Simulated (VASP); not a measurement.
# LaBi (Fm-3m) in VASP: a series of runs, part 2 of 3

VASP 6.6.1. Earlier steps stand in the parts before.

## (3) Single point, PBEsol

This run uses another cell than the first one, of 36.78 Å³/atom, 1.040 times its volume.

Contents of INCAR:

```
PREC     = Accurate       # precision mode
ENCUT    = 520            # plane-wave cutoff, eV
EDIFF    = 1E-7           # SCF threshold, eV
ISMEAR   = -1             # smearing method
SIGMA    = 0.05           # smearing width, eV
LREAL    = False          # projectors in reciprocal space
LASPH    = True           # aspherical terms in the spheres
NELM     = 80             # most SCF steps
ALGO     = Normal         # electronic algorithm
ISIF     = 2              # what is computed and relaxed
LWAVE    = False          # write WAVECAR
LCHARG   = False          # write CHGCAR
GGA      = PS             # functional
NBANDS   = 20             # bands
```

Contents of KPOINTS:

```
regular mesh
0
Gamma
  7 7 7
```

Contents of POSCAR:

```
LaBi
1.0
    0.0000000000      3.3256957430      3.3256957430
    3.3256957430      0.0000000000      3.3256957430
    3.3256957430      3.3256957430      0.0000000000
La Bi
1 1
Direct
    0.0000000000      0.0000000000      0.0000000000
    0.5000000000      0.5000000000      0.5000000000
```

Potentials or basis: VASP PAW PBE potentials, release 64 (La, Bi_d).

On the command line:

```bash
$ cat potpaw_PBE.64/La/POTCAR potpaw_PBE.64/Bi_d/POTCAR > POTCAR
$ mpirun -np 1 vasp_std > vasp.out
```

OUTCAR:

```text
PREC = Accurate
   ENCUT = 520
   EDIFF = 1E-7
   ISMEAR = -1
   LREAL = False
   LASPH = True
   NELM = 80
   ISIF = 2
   GGA = PS

 ion  position               nearest neighbor table
   1  0.000  0.000  0.000-   2 3.33   2 3.33   2 3.33   2 3.33   2 3.33   2 3.33
   2  0.500  0.500  0.500-   1 3.33   1 3.33   1 3.33   1 3.33   1 3.33   1 3.33

  LATTYP: Found a face centered cubic cell.
 ALAT       =     6.6513914860

  Lattice vectors:

 A1 = (   0.0000000000,   3.3256957430,   3.3256957430)
 A2 = (   3.3256957430,   0.0000000000,   3.3256957430)
 A3 = (   3.3256957430,   3.3256957430,   0.0000000000)

Analysis of symmetry for initial positions (statically):
=====================================================================
 Subroutine PRICEL returns:
 Original cell was already a primitive cell.

 Routine SETGRP: Setting up the symmetry group for a
 face centered cubic supercell.

 Subroutine GETGRP returns: Found 48 space group operations
 (whereof 48 operations were pure point group operations)
 out of a pool of 48 trial point group operations.

The static configuration has the point symmetry O_h .

Analysis of symmetry for dynamics (positions and initial velocities):
=====================================================================
 Subroutine PRICEL returns:
 Original cell was already a primitive cell.

 Routine SETGRP: Setting up the symmetry group for a
 face centered cubic supercell.

 Subroutine GETGRP returns: Found 48 space group operations
 (whereof 48 operations were pure point group operations)
 out of a pool of 48 trial point group operations.

The dynamic configuration has the point symmetry O_h .

 Subroutine INISYM returns: Found 48 space group operations
 (whereof 48 operations are pure point group operations),
 and found     1 'primitive' translations

----------------------------------------------------------------------------------------

                                     Primitive cell

  volume of cell :      73.5661

  direct lattice vectors                    reciprocal lattice vectors
     0.000000000  3.325695743  3.325695743    -0.150344481  0.150344481  0.150344481
     3.325695743  0.000000000  3.325695743     0.150344481 -0.150344481  0.150344481
     3.325695743  3.325695743  0.000000000     0.150344481  0.150344481 -0.150344481

  length of vectors
     4.703244024  4.703244024  4.703244024     0.260404279  0.260404279  0.260404279

  position of ions in fractional coordinates (direct lattice)
     0.000000000  0.000000000  0.000000000
     0.500000000  0.500000000  0.500000000

  ion indices of the primitive-cell ions
   primitive index   ion index
                 1           1
                 2           2

----------------------------------------------------------------------------------------

 KPOINTS: regular mesh

Automatic generation of k-mesh.
 Grid dimensions read from file:
 generate k-points for:    7    7    7

 Generating k-lattice:

  Cartesian coordinates                     Fractional coordinates (reciprocal lattice)
    -0.021477783  0.021477783  0.021477783     0.142857143  0.000000000  0.000000000
     0.021477783 -0.021477783  0.021477783     0.000000000  0.142857143  0.000000000
     0.021477783  0.021477783 -0.021477783     0.000000000  0.000000000  0.142857143

  Length of vectors
     0.037200611  0.037200611  0.037200611

  Shift w.r.t. Gamma in fractional coordinates (k-lattice)
     0.000000000  0.000000000  0.000000000

 Subroutine IBZKPT returns following result:
 ===========================================

 Found     20 irreducible k-points:

 Following reciprocal coordinates:
            Coordinates               Weight
  0.000000  0.000000  0.000000      1.000000
  0.142857  0.000000  0.000000      8.000000
  0.285714  0.000000  0.000000      8.000000
  0.428571  0.000000  0.000000      8.000000
  0.142857  0.142857  0.000000      6.000000
  0.285714  0.142857  0.000000     24.000000
[... 12 lines left out ...]
 -0.428571  0.428571  0.142857     24.000000
 -0.285714  0.428571  0.142857     24.000000
   k-points           NKPTS =     20   k-points in BZ     NKDIM =     20   number of bands    NBANDS=     20
   number of dos      NEDOS =    301   number of ions     NIONS =      2
   total plane-waves  NPLWV =  46656
   dimension x,y,z NGX =    36 NGY =   36 NGZ =   36
   dimension x,y,z NGXF=    72 NGYF=   72 NGZF=   72
   ions per type =               1   1
   NGX,Y,Z   is equivalent  to a cutoff of  12.72, 12.72, 12.72 a.u.
   NGXF,Y,Z  is equivalent  to a cutoff of  25.45, 25.45, 25.45 a.u.
 SYSTEM =  unknown system
   PREC   = accura    normal or accurate (medium, high low for compatibility)
   ISTART =      0    job   : 0-new  1-cont  2-samecut
   ICHARG =      2    charge: 1-file 2-atom 10-const
   ISPIN  =      1    spin polarized calculation?
   LNONCOLLINEAR =      F non collinear calculations
   LSORBIT =      F    spin-orbit coupling
   LASPH  =      T    aspherical Exc in radial PAW
   ENCUT  =  520.0 eV  38.22 Ry    6.18 a.u.   8.74  8.74  8.74*2*pi/ulx,y,z
   NELM   =     80;   NELMIN=  2; NELMDL= -5     # of ELM steps
   EDIFF  = 0.1E-06   stopping-criterion for ELM
   LREAL  =      F    real-space projection
   EDIFFG = 0.1E-05   stopping-criterion for IOM
   NSW    =      0    number of steps for IOM
   IBRION =     -1    ionic relax: 0-MD 1-quasi-New 2-CG
   NFREE  =      0    steps in history (QN), initial steepest desc. (CG)
   ISIF   =      2    stress and relaxation
   ISYM   =      2    0-nonsym 1-usesym 2-fastsym
   POTIM  = 0.5000    time-step for ionic-motion
   TEBEG  =    0.0;   TEEND  =   0.0 temperature during run
   PSTRESS=    0.0 pullay stress
   NELECT =      26.0000    total number of electrons
   NUPDOWN=      -1.0000    fix difference up-down
   EMIN   =  10.00;   EMAX   =-10.00  energy-range for DOS
   EFERMI =   0.00;   METHOD = LEGACY
   ISMEAR =    -1;   SIGMA  =   0.05  broadening in eV -4-tet -1-fermi 0-gaus
   EFERMI_NEDOS =   21; number of points for ismear=-14 and -15
   IALGO  =     38    algorithm
   IMIX   =      4    mixing-type and parameters
     AMIX     =   0.40;   BMIX     =  1.00
     AMIX_MAG =   1.60;   BMIX_MAG =  1.00
  volume/ion in A,a.u.               =      36.78       248.22
  Fermi-wavevector in a.u.,A,eV,Ry     =   1.157462  2.187286 18.227976  1.339718
  Thomas-Fermi vector in A             =   2.294073
   LORBIT       =      0    0 simple, 1 ext, 2 COOP (PROOUT), +10 PAW based schemes
   GGA     = PS    functional components
   LHFCALC =     F    Hartree Fock is set to
   AEXX    =    0.0000 exact exchange contribution
   IVDW    =     0    specifies the selected vdW correction
   LEPSILON=     F    determine dielectric tensor
   LRPA    =     F    only Hartree local field effects (RPA)
 non-spin polarized calculation
  energy-cutoff  :      520.00
  volume of cell :       73.57
 maximum number of plane-waves:      2004
   NGX = 17   NGY = 17   NGZ = 17

 number of electron      26.0000005 magnetization

 Free energy of the ion-electron system (eV)
  ---------------------------------------------------
  ext. energy  EPLUGINS =         0.00000000
  ---------------------------------------------------
  free energy    TOTEN  =       -11.75610271 eV

  energy without entropy =      -11.75346459  energy(sigma->0) =      -11.75478365

 E-fermi :   6.3866     XC(G=0):  -9.5509

 val. band max:        6.3189508520   @ k =   0.1429   0.1429   0.0000
 cond. band min:       6.6148576801   @ k =   0.2857   0.2857   0.0000
 fundamental gap:      0.2959068281
 Fermi energy:         6.3866438614

 k-point     1 :       0.0000    0.0000    0.0000
  band No.  band energies     occupation
      1     -26.3756      2.00000
      2     -15.1575      2.00000
      3     -15.1575      2.00000
      4     -15.1099      2.00000
      5     -15.1099      2.00000
      6     -15.1099      2.00000
[... 12 lines left out ...]
     19       8.5011      0.00000
     20       8.5224      0.00000
[... 415 lines left out ...]
 k-point    20 :      -0.2857    0.4286    0.1429
  band No.  band energies     occupation
      1     -26.3598      2.00000
      2     -15.1660      2.00000
      3     -15.1511      2.00000
      4     -15.1082      2.00000
      5     -15.1055      2.00000
      6     -15.1006      2.00000
[... 12 lines left out ...]
     19       8.4860      0.00000
     20       8.5154      0.00000

------------------------ aborting loop because EDIFF is reached ----------------------------------------

  FORCE on cell =-STRESS in cart. coord.  units (eV):
  Direction    XX          YY          ZZ          XY          YZ          ZX
  --------------------------------------------------------------------------------------
  -------------------------------------------------------------------------------------
  Total       -0.9846669     -0.9846669     -0.9846669      0.0000000      0.0000000      0.0000000
  in kB      -21.4448197    -21.4448197    -21.4448197      0.0000000      0.0000000      0.0000000
  external PRESSURE =     -21.4448197 kB  Pullay stress =       0.0000000 kB

 VOLUME and BASIS-vectors are now :
 -----------------------------------------------------------------------------
  energy-cutoff  :      520.00
  volume of cell :       73.57
      direct lattice vectors                 reciprocal lattice vectors
     0.000000000  3.325695743  3.325695743    -0.150344481  0.150344481  0.150344481
     3.325695743  0.000000000  3.325695743     0.150344481 -0.150344481  0.150344481
     3.325695743  3.325695743  0.000000000     0.150344481  0.150344481 -0.150344481

 POSITION                                       TOTAL-FORCE (eV/Angst)
 -----------------------------------------------------------------------------------
      0.00000      0.00000      0.00000        -0.000000     -0.000000     -0.000000
      3.32570      3.32570      3.32570         0.000000      0.000000      0.000000
 -----------------------------------------------------------------------------------
    total drift:                                0.000000      0.000000      0.000000

  FREE ENERGIE OF THE ION-ELECTRON SYSTEM (eV)
  ---------------------------------------------------
  free  energy   TOTEN  =       -11.7561027059 eV

  energy  without entropy=      -11.7534645871  energy(sigma->0) =      -11.75478365
```

Run time: 24 s. Hardware: 1 thread of Intel Xeon Platinum 8488C (Sapphire Rapids), shared host; peak memory 0.22 GiB.

Results:

```
Free energy            : -11.7561 eV
Pressure               : -2.1 GPa
Band gap on the k mesh : none (metal or under the smearing width)
```

Levels at points of the mesh, in eV from the Fermi level:
| k point | band 10 | band 11 | band 12 | band 13 | band 14 | band 15 | band 16 | band 17 |
| --- | --- | --- | --- | --- | --- | --- | --- | --- |
| (0.00, 0.00, 0.00) | -10.35 | 0.29 | 0.29 | 0.29 | 1.25 | 1.25 | 1.25 | 1.79 |

Caveat: the PAW data sets were made with another functional, which shifts forces and pressure a little; spin-orbit coupling is left out, which moves the levels of the heavy elements.

## (4) Single point, PBEsol

This run uses another cell than the first one, of 38.20 Å³/atom, 1.080 times its volume.

Contents of INCAR:

```
SYSTEM = LaBi
PREC     = Accurate       ! precision mode
ENCUT    = 520            ! plane-wave cutoff, eV
EDIFF    = 1E-6           ! SCF threshold, eV
ISMEAR   = -1             ! smearing method
SIGMA    = 0.05           ! smearing width, eV
LREAL    = .FALSE.        ! projectors in reciprocal space
LASPH    = .TRUE.         ! aspherical terms in the spheres
NELM     = 80             ! most SCF steps
ALGO     = Normal         ! electronic algorithm
ISIF     = 2              ! what is computed and relaxed
LWAVE    = .FALSE.        ! write WAVECAR
LCHARG   = .TRUE.         ! write CHGCAR
GGA      = PS             ! functional
LELF     = .TRUE.         ! ELF
LVHAR    = .TRUE.       
NBANDS   = 20             ! bands
```

Contents of KPOINTS:

```
Automatic mesh
0
G
  7 7 7
  0 0 0
```

Contents of POSCAR:

```
LaBi
1.0
    0.0000000000      3.3677976270      3.3677976270
    3.3677976270      0.0000000000      3.3677976270
    3.3677976270      3.3677976270      0.0000000000
La Bi
1 1
Direct
    0.0000000000      0.0000000000      0.0000000000
    0.5000000000      0.5000000000      0.5000000000
```

On the command line:

```bash
$ cat potpaw_PBE.64/La/POTCAR potpaw_PBE.64/Bi_d/POTCAR > POTCAR
$ mpirun -np 1 vasp_std > vasp.out
```

Run time: 24 s. Hardware: 1 thread of Intel Xeon Platinum 8488C (Sapphire Rapids), shared host; peak memory 0.22 GiB.

Results (log left out):

```
Free energy            : -11.7051 eV
Pressure               : -3.7 GPa
Band gap on the k mesh : none (metal or under the smearing width)
```

Levels at points of the mesh, in eV from the Fermi level:
| k point | band 9 | band 10 | band 11 | band 12 | band 13 | band 14 | band 15 | band 16 | band 17 | band 18 |
| --- | --- | --- | --- | --- | --- | --- | --- | --- | --- | --- |
| (0.00, 0.00, 0.00) | -16.50 | -10.27 | 0.26 | 0.26 | 0.26 | 1.23 | 1.23 | 1.23 | 1.69 | 1.96 |

Caveat: the PAW data sets were made with another functional, which shifts forces and pressure a little; spin-orbit coupling is left out, which moves the levels of the heavy elements.

(Part 2 of 3 ends here.)
